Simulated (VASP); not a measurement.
# CrWO4 (Cmmm) in VASP: single point with PBEsol

Aim: the single point of CrWO4 with PBEsol.

Everything below comes from runs of VASP 6.6.1. Logs are shortened: lines on timing, memory, paths and dates and some standing lists are left out, and cuts for length are marked.

## (1) The cell of the first run

The structure is orthorhombic, space group Cmmm (No. 65). The conventional cell has a = 6.473 Å, b = 6.708 Å, c = 2.924 Å, α = 90.00°, β = 90.00°, γ = 90.00°. Cr (site symmetry mmm) has 6 O at 1.97 to 1.98 Å within 2.6 Å. Within 2.5 Å of W (site symmetry mmm) lie 6 O at 1.91 to 2.01 Å. O (site symmetry m2m) has 1 Cr at 1.98 Å and 2 W at 2.01 Å within 2.6 Å. Within 2.5 Å of O (site symmetry 2mm) lie 1 W at 1.91 Å and 2 Cr at 1.97 Å.

## (2) Single point, PBEsol

INCAR

```
SYSTEM = CrWO4
  ALGO = Normal
  EDIFF = 1E-6
  ENCUT = 700
  GGA = PS
  GGA_COMPAT = .FALSE.
  ISIF = 2
  ISMEAR = 0
  LASPH = .TRUE.
  LCHARG = .FALSE.
  LREAL = .FALSE.
  LWAVE = .FALSE.
  NBANDS = 35
  NELM = 120
  PREC = Accurate
  SIGMA = 0.1
```

KPOINTS

```
k-points
0
G
  8 8 12
  0 0 0
```

POSCAR

```
CrWO4
1.0
    3.2363172360     -3.3540971171      0.0000000000
    3.2363172360      3.3540971171      0.0000000000
    0.0000000000      0.0000000000      2.9235175399
Cr W O
1 1 4
Direct
    0.5000000000      0.5000000000      0.5000000000
    0.0000000000      0.0000000000      0.0000000000
    0.7953028250      0.2046971750      0.5000000000
    0.2046971750      0.7953028250      0.5000000000
    0.7049335500      0.7049335500      0.0000000000
    0.2950664500      0.2950664500      0.0000000000
```

Potentials or basis: VASP PAW PBE potentials, release 64 (Cr_sv, W_sv, O).

Launch:

```bash
cat potpaw_PBE.64/Cr_sv/POTCAR potpaw_PBE.64/W_sv/POTCAR potpaw_PBE.64/O/POTCAR > POTCAR
mpirun -np 1 vasp_std > vasp.out
```

OUTCAR:

```text
SYSTEM = CrWO4
   EDIFF = 1E-6
   ENCUT = 700
   GGA = PS
   ISIF = 2
   ISMEAR = 0
   LASPH = .TRUE.
   LREAL = .FALSE.
   NELM = 120
   PREC = Accurate

 ion  position               nearest neighbor table
   1  0.500  0.500  0.500-   5 1.97   6 1.97   5 1.97   6 1.97   3 1.98   4 1.98
   2  0.000  0.000  0.000-   5 1.91   6 1.91   3 2.01   4 2.01   3 2.01   4 2.01
   3  0.795  0.205  0.500-   1 1.98   2 2.01   2 2.01
   4  0.205  0.795  0.500-   1 1.98   2 2.01   2 2.01
   5  0.705  0.705  0.000-   2 1.91   1 1.97   1 1.97
   6  0.295  0.295  0.000-   2 1.91   1 1.97   1 1.97

  LATTYP: Found a base centered orthorhombic cell.
 ALAT       =     6.4726344720
 B/A-ratio  =     1.0363931817
 C/A-ratio  =     0.4516735114

  Lattice vectors:

 A1 = (   3.2363172360,  -3.3540971171,   0.0000000000)
 A2 = (   3.2363172360,   3.3540971171,   0.0000000000)
 A3 = (   0.0000000000,   0.0000000000,   2.9235175399)

Analysis of symmetry for initial positions (statically):
=====================================================================
 Subroutine PRICEL returns:
 Original cell was already a primitive cell.

 Routine SETGRP: Setting up the symmetry group for a
 base centered orthorhombic supercell.

 Subroutine GETGRP returns: Found  8 space group operations
 (whereof  8 operations were pure point group operations)
 out of a pool of  8 trial point group operations.

The static configuration has the point symmetry D_2h.

Analysis of symmetry for dynamics (positions and initial velocities):
=====================================================================
 Subroutine PRICEL returns:
 Original cell was already a primitive cell.

 Routine SETGRP: Setting up the symmetry group for a
 base centered orthorhombic supercell.

 Subroutine GETGRP returns: Found  8 space group operations
 (whereof  8 operations were pure point group operations)
 out of a pool of  8 trial point group operations.

The dynamic configuration has the point symmetry D_2h.

 Subroutine INISYM returns: Found  8 space group operations
 (whereof  8 operations are pure point group operations),
 and found     1 'primitive' translations

----------------------------------------------------------------------------------------

                                     Primitive cell

  volume of cell :      63.4691

  direct lattice vectors                    reciprocal lattice vectors
     3.236317236 -3.354097117  0.000000000     0.154496597 -0.149071414  0.000000000
     3.236317236  3.354097117  0.000000000     0.154496597  0.149071414  0.000000000
     0.000000000  0.000000000  2.923517540     0.000000000  0.000000000  0.342053703

  length of vectors
     4.660870812  4.660870812  2.923517540     0.214689275  0.214689275  0.342053703

  position of ions in fractional coordinates (direct lattice)
     0.500000000  0.500000000  0.500000000
     0.000000000  0.000000000  0.000000000
     0.795302825  0.204697175  0.500000000
     0.204697175  0.795302825  0.500000000
     0.704933550  0.704933550  0.000000000
     0.295066450  0.295066450  0.000000000

  ion indices of the primitive-cell ions
   primitive index   ion index
                 1           1
                 2           2
                 3           3
                 4           4
                 5           5
                 6           6

----------------------------------------------------------------------------------------

 KPOINTS: k-points

Automatic generation of k-mesh.
 Grid dimensions read from file:
 generate k-points for:    8    8   12

 Generating k-lattice:

  Cartesian coordinates                     Fractional coordinates (reciprocal lattice)
     0.019312075 -0.018633927  0.000000000     0.125000000  0.000000000  0.000000000
     0.019312075  0.018633927  0.000000000     0.000000000  0.125000000  0.000000000
     0.000000000  0.000000000  0.028504475     0.000000000  0.000000000  0.083333333

  Length of vectors
     0.026836159  0.026836159  0.028504475

  Shift w.r.t. Gamma in fractional coordinates (k-lattice)
     0.000000000  0.000000000  0.000000000

 Subroutine IBZKPT returns following result:
 ===========================================

 Found    147 irreducible k-points:

 Following reciprocal coordinates:
            Coordinates               Weight
  0.000000  0.000000  0.000000      1.000000
  0.125000  0.000000  0.000000      4.000000
  0.250000  0.000000  0.000000      4.000000
  0.375000 -0.000000  0.000000      4.000000
  0.500000  0.000000  0.000000      2.000000
  0.125000  0.125000  0.000000      2.000000
[... 16 lines left out ...]
  0.125000  0.000000  0.083333      8.000000
  0.250000  0.000000  0.083333      8.000000
 [... further k-points ...]
   k-points           NKPTS =    147   k-points in BZ     NKDIM =    147   number of bands    NBANDS=     35
   number of dos      NEDOS =    301   number of ions     NIONS =      6
   total plane-waves  NPLWV =  44800
   dimension x,y,z NGX =    40 NGY =   40 NGZ =   28
   dimension x,y,z NGXF=    80 NGYF=   80 NGZF=   56
   ions per type =               1   1   4
   NGX,Y,Z   is equivalent  to a cutoff of  14.27, 14.27, 15.92 a.u.
   NGXF,Y,Z  is equivalent  to a cutoff of  28.53, 28.53, 31.84 a.u.
 SYSTEM =  CrWO4
   PREC   = accura    normal or accurate (medium, high low for compatibility)
   ISTART =      0    job   : 0-new  1-cont  2-samecut
   ICHARG =      2    charge: 1-file 2-atom 10-const
   ISPIN  =      1    spin polarized calculation?
   LNONCOLLINEAR =      F non collinear calculations
   LSORBIT =      F    spin-orbit coupling
   LASPH  =      T    aspherical Exc in radial PAW
   ENCUT  =  700.0 eV  51.45 Ry    7.17 a.u.  10.05 10.05  6.31*2*pi/ulx,y,z
   NELM   =    120;   NELMIN=  2; NELMDL= -5     # of ELM steps
   EDIFF  = 0.1E-05   stopping-criterion for ELM
   LREAL  =      F    real-space projection
   EDIFFG = 0.1E-04   stopping-criterion for IOM
   NSW    =      0    number of steps for IOM
   IBRION =     -1    ionic relax: 0-MD 1-quasi-New 2-CG
   NFREE  =      0    steps in history (QN), initial steepest desc. (CG)
   ISIF   =      2    stress and relaxation
   ISYM   =      2    0-nonsym 1-usesym 2-fastsym
   POTIM  = 0.5000    time-step for ionic-motion
   TEBEG  =    0.0;   TEEND  =   0.0 temperature during run
   PSTRESS=    0.0 pullay stress
   NELECT =      52.0000    total number of electrons
   NUPDOWN=      -1.0000    fix difference up-down
   EMIN   =  10.00;   EMAX   =-10.00  energy-range for DOS
   EFERMI =   0.00;   METHOD = LEGACY
   ISMEAR =     0;   SIGMA  =   0.10  broadening in eV -4-tet -1-fermi 0-gaus
   EFERMI_NEDOS =   21; number of points for ismear=-14 and -15
   IALGO  =     38    algorithm
   IMIX   =      4    mixing-type and parameters
     AMIX     =   0.40;   BMIX     =  1.00
     AMIX_MAG =   1.60;   BMIX_MAG =  1.00
  volume/ion in A,a.u.               =      10.58        71.39
  Fermi-wavevector in a.u.,A,eV,Ry     =   1.531870  2.894814 31.927765  2.346625
  Thomas-Fermi vector in A             =   2.639154
   LORBIT       =      0    0 simple, 1 ext, 2 COOP (PROOUT), +10 PAW based schemes
   GGA     = PS    functional components
   LHFCALC =     F    Hartree Fock is set to
   AEXX    =    0.0000 exact exchange contribution
   IVDW    =     0    specifies the selected vdW correction
   LEPSILON=     F    determine dielectric tensor
   LRPA    =     F    only Hartree local field effects (RPA)
 non-spin polarized calculation
 Gauss-broadening in eV      SIGMA  =   0.10
  energy-cutoff  :      700.00
  volume of cell :       63.47
 maximum number of plane-waves:      2694
   NGX = 21   NGY = 21   NGZ = 13

 number of electron      52.0000007 magnetization

 Free energy of the ion-electron system (eV)
  ---------------------------------------------------
  ext. energy  EPLUGINS =         0.00000000
  ---------------------------------------------------
  free energy    TOTEN  =       -56.23570071 eV

  energy without entropy =      -56.20387773  energy(sigma->0) =      -56.21978922

 E-fermi :   7.2191     XC(G=0): -12.0495

 val. band max:        7.2182283868   @ k =  -0.1250   0.1250   0.0000
 cond. band min:       7.2211809517   @ k =   0.2500   0.2500   0.5000
 fundamental gap:      0.0029525649
 Fermi energy:         7.2191478998

 k-point     1 :       0.0000    0.0000    0.0000
  band No.  band energies     occupation
      1     -68.6144      2.00000
      2     -65.0259      2.00000
      3     -36.5029      2.00000
      4     -36.4532      2.00000
      5     -36.4072      2.00000
      6     -33.0101      2.00000
[... 27 lines left out ...]
     34      13.0654      0.00000
     35      14.5249      0.00000

 k-point     2 :       0.1250    0.0000    0.0000
  band No.  band energies     occupation
      1     -68.6144      2.00000
      2     -65.0259      2.00000
      3     -36.5029      2.00000
      4     -36.4531      2.00000
      5     -36.4072      2.00000
      6     -33.0104      2.00000
[... 27 lines left out ...]
     34      13.0297      0.00000
     35      14.4479      0.00000

 k-point     3 :       0.2500    0.0000    0.0000
  band No.  band energies     occupation
      1     -68.6143      2.00000
      2     -65.0259      2.00000
      3     -36.5029      2.00000
      4     -36.4530      2.00000
      5     -36.4073      2.00000
      6     -33.0111      2.00000
[... 27 lines left out ...]
     34      12.9437      0.00000
     35      14.3301      0.00000
[... 723 lines left out ...]
 k-point    23 :       0.1250    0.0000    0.0833
  band No.  band energies     occupation
      1     -68.6124      2.00000
      2     -65.0250      2.00000
      3     -36.5137      2.00000
      4     -36.4512      2.00000
      5     -36.4064      2.00000
      6     -33.0070      2.00000
[... 27 lines left out ...]
     34      12.8820      0.00000
     35      14.4280      0.00000

 k-point    24 :       0.2500    0.0000    0.0833
  band No.  band energies     occupation
      1     -68.6124      2.00000
      2     -65.0250      2.00000
      3     -36.5137      2.00000
      4     -36.4511      2.00000
      5     -36.4064      2.00000
      6     -33.0076      2.00000
[... 27 lines left out ...]
     34      12.8571      0.00000
     35      14.4190      0.00000

 [... further k-points ...]
[... 5 lines left out ...]
  --------------------------------------------------------------------------------------
  -------------------------------------------------------------------------------------
  Total        0.7580987     -3.4429753     -7.9208411      0.0000000      0.0000000      0.0000000
  in kB       19.1370034    -86.9124662   -199.9491052      0.0000000      0.0000000      0.0000000
  external PRESSURE =     -89.2415227 kB  Pullay stress =       0.0000000 kB

 VOLUME and BASIS-vectors are now :
 -----------------------------------------------------------------------------
  energy-cutoff  :      700.00
  volume of cell :       63.47
      direct lattice vectors                 reciprocal lattice vectors
     3.236317236 -3.354097117  0.000000000     0.154496597 -0.149071414  0.000000000
     3.236317236  3.354097117  0.000000000     0.154496597  0.149071414  0.000000000
     0.000000000  0.000000000  2.923517540     0.000000000  0.000000000  0.342053703

 POSITION                                       TOTAL-FORCE (eV/Angst)
 -----------------------------------------------------------------------------------
      3.23632      0.00000      1.46176         0.000000      0.000000      0.000000
      0.00000      0.00000      0.00000         0.000000      0.000000      0.000000
      3.23632     -1.98095      1.46176         0.000000      0.864434     -0.000000
      3.23632      1.98095      1.46176         0.000000     -0.864434      0.000000
      4.56278      0.00000      0.00000        -1.011210      0.000000      0.000000
      1.90986      0.00000      0.00000         1.011210      0.000000      0.000000
 -----------------------------------------------------------------------------------
    total drift:                                0.000000      0.000000      0.000000

  FREE ENERGIE OF THE ION-ELECTRON SYSTEM (eV)
  ---------------------------------------------------
  free  energy   TOTEN  =       -56.2357007085 eV

  energy  without entropy=      -56.2038777326  energy(sigma->0) =      -56.21978922
```

Wall time 4.8 min (1 thread of Intel Xeon 6975P-C (Granite Rapids), shared host); peak memory 0.55 GiB.

Results:

- Free energy: -56.2357 eV
- Pressure: -8.9 GPa
- Largest force: 1.011 eV/Å
- Band gap on the k mesh: zero (bands 26 and 27 overlap by 0.73 eV)

Forces in eV/Å, atoms in the order of the input:
```
Cr   0.000  0.000  0.000
W    0.000  0.000  0.000
O    0.000  0.864  0.000
O    0.000 -0.864  0.000
O   -1.011  0.000  0.000
O    1.011  0.000  0.000
```

Levels at points of the mesh, in eV from the Fermi level:
| k point | band 23 | band 24 | band 25 | band 26 | band 27 | band 28 | band 29 | band 30 |
| --- | --- | --- | --- | --- | --- | --- | --- | --- |
| (0.00, 0.00, 0.00) | -2.96 | -2.29 | -1.35 | -0.87 | -0.31 | -0.19 | 0.05 | 1.92 |
| (0.50, 0.00, 0.00) | -3.18 | -2.99 | -0.53 | -0.41 | 0.18 | 0.59 | 1.52 | 2.08 |
| (0.50, 0.50, 0.00) | -3.72 | -3.64 | -1.40 | -0.89 | -0.16 | 0.08 | 0.84 | 2.43 |
| (0.00, 0.00, 0.50) | -3.86 | -3.79 | 0.16 | 0.37 | 0.58 | 1.44 | 1.68 | 2.07 |
| (0.50, 0.00, 0.50) | -3.54 | -3.37 | -0.82 | -0.74 | 0.37 | 1.22 | 1.83 | 1.91 |
| (0.50, 0.50, 0.50) | -3.08 | -3.04 | -0.15 | 0.20 | 0.39 | 0.86 | 0.88 | 2.22 |

Caveat: the stress differs along the axes, from -20 to 2 GPa; the PAW data sets were made with another functional, which shifts forces and pressure a little; spin-orbit coupling is left out, which moves the levels of the heavy elements; the run has no spin polarisation; semilocal functionals often make such compounds metallic where correlation or magnetic order opens a gap, which also shifts bond lengths. Spin polarisation is off, so any magnetic state and its effect on volume and gap are missing.
